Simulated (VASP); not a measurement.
# LiBr: lattice, stiffness and zone-centre modes, part 2 of 2

What lattice, stiffness and vibrations does LiBr have at one level of theory? The starting structure is a measured crystal structure from the Crystallography Open Database. All runs use LDA.

VASP 6.6.1.

So far. Step 3 (Elastic constants): The elastic tensor has C11 = 62.6, C12 = 18.9, C44 = 22.2 GPa; its Hill averages are a bulk modulus of 33.5 and a shear modulus of 22.1 GPa. Step 4 (Modes of the relaxed cell): The zone-centre modes at 18.703 Å³ an atom are T1u 196.1 cm⁻¹.

## (5) Modes at 0.97 of that volume (continued)

Level of this step: LDA; plane waves and PAW (Br, Li_sv) (VASP).

From OUTCAR (step 5):

```text
  Total        0.2407687      0.2407687      0.2407687     -0.0000000      0.0000000      0.0000000
  in kB       10.6317824     10.6317824     10.6317824     -0.0000000      0.0000000      0.0000000
  external PRESSURE =      10.6317824 kB  Pullay stress =       0.0000000 kB

 POSITION                                       TOTAL-FORCE (eV/Angst)
 -----------------------------------------------------------------------------------
      2.62759      2.62759      2.62759        -0.000000     -0.000000     -0.000000
      0.00000      0.00000      0.00000         0.000000      0.000000      0.000000
 -----------------------------------------------------------------------------------
    total drift:                                0.000000     -0.000000      0.000000

 MACROSCOPIC STATIC DIELECTRIC TENSOR (including local field effects in DFT)
 ------------------------------------------------------
           3.753626    -0.000000    -0.000000
          -0.000000     3.753626     0.000000
          -0.000000     0.000000     3.753626
 ------------------------------------------------------

 MACROSCOPIC STATIC DIELECTRIC TENSOR IONIC CONTRIBUTION
 ------------------------------------------------------
           6.577579     0.000000     0.000000
           0.000000     6.577579     0.000000
           0.000000     0.000000     6.577579
 ------------------------------------------------------

[... 1 part as in an earlier step ...]

[... 1 further part left out ...]
```

The zone-centre modes at 18.142 Å³ an atom are T1u 215.2 cm⁻¹.

## (6) Modes at 1.03 of that volume

Shape and positions were first relaxed at this volume, in a run that isn't shown.

Input file INCAR:

```
SYSTEM = LiBr
PREC = Accurate
ENCUT = 700
EDIFF = 1E-08
NELM = 100
ISMEAR = 0
SIGMA = 0.03
LREAL = .FALSE.
ALGO = Normal
GGA = CA
NBANDS = 11
LORBIT = 11
LWAVE = .FALSE.
LCHARG = .FALSE.
KPAR = 4
IBRION = 8
LEPSILON = .TRUE.
LPEAD = .TRUE.
ISIF = 2
```

Input file POSCAR:

```
LiBr
1.0
    0.0000000000      2.6806905302      2.6806905302
    2.6806905302      0.0000000000      2.6806905302
    2.6806905302      2.6806905302      0.0000000000
Br Li
1 1
Direct
    0.5000000000      0.5000000000      0.5000000000
    0.0000000000      0.0000000000      0.0000000000
```

Input file KPOINTS:

```
Automatic mesh
0
Gamma
14 14 14
0 0 0
```

PAW data sets: Br and Li_sv (LDA family, release 64).

The run is started by

```sh
> mpirun -np 4 vasp_std
```

The log of the run:

```text
[... set-up lines as in an earlier step ...]
 entering main loop
       N       E                     dE             d eps       ncg     rms          rms(c)
DAV:   1     0.457300798077E+02    0.45730E+02   -0.45998E+03  2288   0.100E+03
DAV:   2    -0.443658454552E+01   -0.50167E+02   -0.47976E+02  2890   0.154E+02
DAV:   3    -0.733046361359E+01   -0.28939E+01   -0.28854E+01  2978   0.393E+01
DAV:   4    -0.740773686086E+01   -0.77273E-01   -0.77217E-01  3203   0.634E+00
[...]
DAV:  11    -0.736985031990E+01    0.28287E-07   -0.82084E-07  2801   0.594E-03    0.310E-03
DAV:  12    -0.736985029292E+01    0.26979E-07   -0.75258E-08  2855   0.184E-03    0.665E-04
DAV:  13    -0.736985029115E+01    0.17773E-08   -0.10634E-08  1654   0.638E-04
   1 F= -.73698503E+01 E0= -.73698503E+01  d E =-.622821E-36
 Linear response reoptimize wavefunctions to high precision
DAV:   1    -0.736985029107E+01    0.79581E-10   -0.52262E-10  1853   0.186E-04
 Linear response to external field (no local field effect), progress :
  Direction:   1
[...]
RMM:  17    -0.135823045490E+00    0.17953E-09    0.10856E-07  8380   0.355E-05    0.781E-08
 first order change of Fermi-energy   0.96473E-03
 force on displaced ion       1 direction 1 :  -0.759   0.000   0.000
 Born effective charge ion    1 direction 1 :  -1.219   0.000   0.000
 Linear response progress:
  Degree of freedom:   2/  2
       N       E                     dE             d eps       ncg     rms          rms(c)
RMM:   1    -0.160634103618E+00   -0.16063E+00    0.19296E+00  6913   0.175E+01
RMM:   2    -0.165053632366E+00   -0.44195E-02   -0.17268E-02  9786   0.994E-01    0.106E-01
RMM:   3    -0.165140007293E+00   -0.86375E-04   -0.33608E-03 11780   0.375E-01    0.565E-02
RMM:   4    -0.165013781739E+00    0.12623E-03   -0.69196E-04 12096   0.181E-01    0.513E-03
[...]
RMM:  22    -0.165097687426E+00   -0.35129E-08    0.12168E-06  9483   0.540E-04    0.363E-04
RMM:  23    -0.165097692818E+00   -0.53925E-08    0.12077E-06  8333   0.482E-04    0.382E-04
RMM:  24    -0.165097707740E+00   -0.14922E-07    0.11935E-06  7729   0.432E-04    0.400E-04
 first order change of Fermi-energy  -0.21771E-03
 force on displaced ion       2 direction 1 :  -0.756   0.000   0.000
 Born effective charge ion    2 direction 1 :   1.219   0.000   0.000
 Born effective charges drift removed
 Linear response finished
```

The job ended after 27 min (4 MPI ranks of AMD EPYC 7R43, shared host; peak memory 3.3 GiB).

From OUTCAR (step 6):

```text
  Total       -0.2287563     -0.2287563     -0.2287563     -0.0000000     -0.0000000      0.0000000
  in kB       -9.5129134     -9.5129134     -9.5129134     -0.0000000     -0.0000000      0.0000000
  external PRESSURE =      -9.5129134 kB  Pullay stress =       0.0000000 kB

 POSITION                                       TOTAL-FORCE (eV/Angst)
 -----------------------------------------------------------------------------------
      2.68069      2.68069      2.68069         0.000000      0.000000      0.000000
      0.00000      0.00000      0.00000        -0.000000     -0.000000     -0.000000
 -----------------------------------------------------------------------------------
    total drift:                                0.000000      0.000000      0.000000

 MACROSCOPIC STATIC DIELECTRIC TENSOR (including local field effects in DFT)
 ------------------------------------------------------
           3.637619     0.000000     0.000000
           0.000000     3.637619     0.000000
          -0.000000    -0.000000     3.637619
 ------------------------------------------------------

 MACROSCOPIC STATIC DIELECTRIC TENSOR IONIC CONTRIBUTION
 ------------------------------------------------------
           9.209428    -0.000000    -0.000000
          -0.000000     9.209428    -0.000000
          -0.000000    -0.000000     9.209428
 ------------------------------------------------------

[... 1 part as in an earlier step ...]

[... 1 further part left out ...]
```

The zone-centre modes at 19.264 Å³ an atom are T1u 178.7 cm⁻¹.

## (7) All runs side by side

| run | volume (Å³/atom) | T1u | core minutes |
| --- | --- | --- | --- |
| relaxation | 18.703 | - | 0.547 |
| elastic constants | 18.703 | - | 49.8 |
| modes of the relaxed cell | 18.703 | 196.1 | 50.3 |
| modes at 0.97 of that volume | 18.142 | 215.2 | 56.2 |
| modes at 1.03 of that volume | 19.264 | 178.7 | 107.0 |

Modes are in cm⁻¹, degenerate ones as one, matched by symmetry and order. A number in brackets counts the listed modes of one symmetry from the lowest. The symmetry labels come from an automatic analysis and can be wrong where levels nearly coincide. Core minutes are wall time times ranks of the run shown, on a shared host.

## (8) Outcome

| Quantity | Value |
| --- | --- |
| relaxed volume | 18.70 Å³/atom |
| bulk modulus from two volumes | 33.5 GPa |
| Hill shear modulus | 22.1 GPa |
| mode T1u | 196.1 cm⁻¹ |
| Grüneisen parameter of T1u | 3.10 |

At the LDA level LiBr relaxes to 18.70 Å³ an atom. The bulk modulus is 33.5 GPa from the pressures at two volumes and 33.5 GPa as the Hill average of the elastic tensor, so the two routes agree. The mode Grüneisen parameters, from the cells at 0.97 and 1.03 of the volume, come to 3.10 (T1u). The dielectric constants and Born charges in the logs aren't compared here; at a small gap they can be far off, and in a run without a gap they mean nothing. The frequencies are harmonic, and the splitting of polar modes by their long-range field is left out. All values are for a static lattice. Further runs on this material are not shown.

[Lines on the potential files, build, host, timing and source positions are cut from VASP's logs without a mark.]

[Logs are printed without paths, hosts, clocks, repeated set-up lines and the standing remarks that a program may print on its own settings, such as how far it seeks lower states.]

[Hosts, paths, dates, database ids (printed as entryN), source tags and the programs' standing remarks are cut or masked in the printed files.]
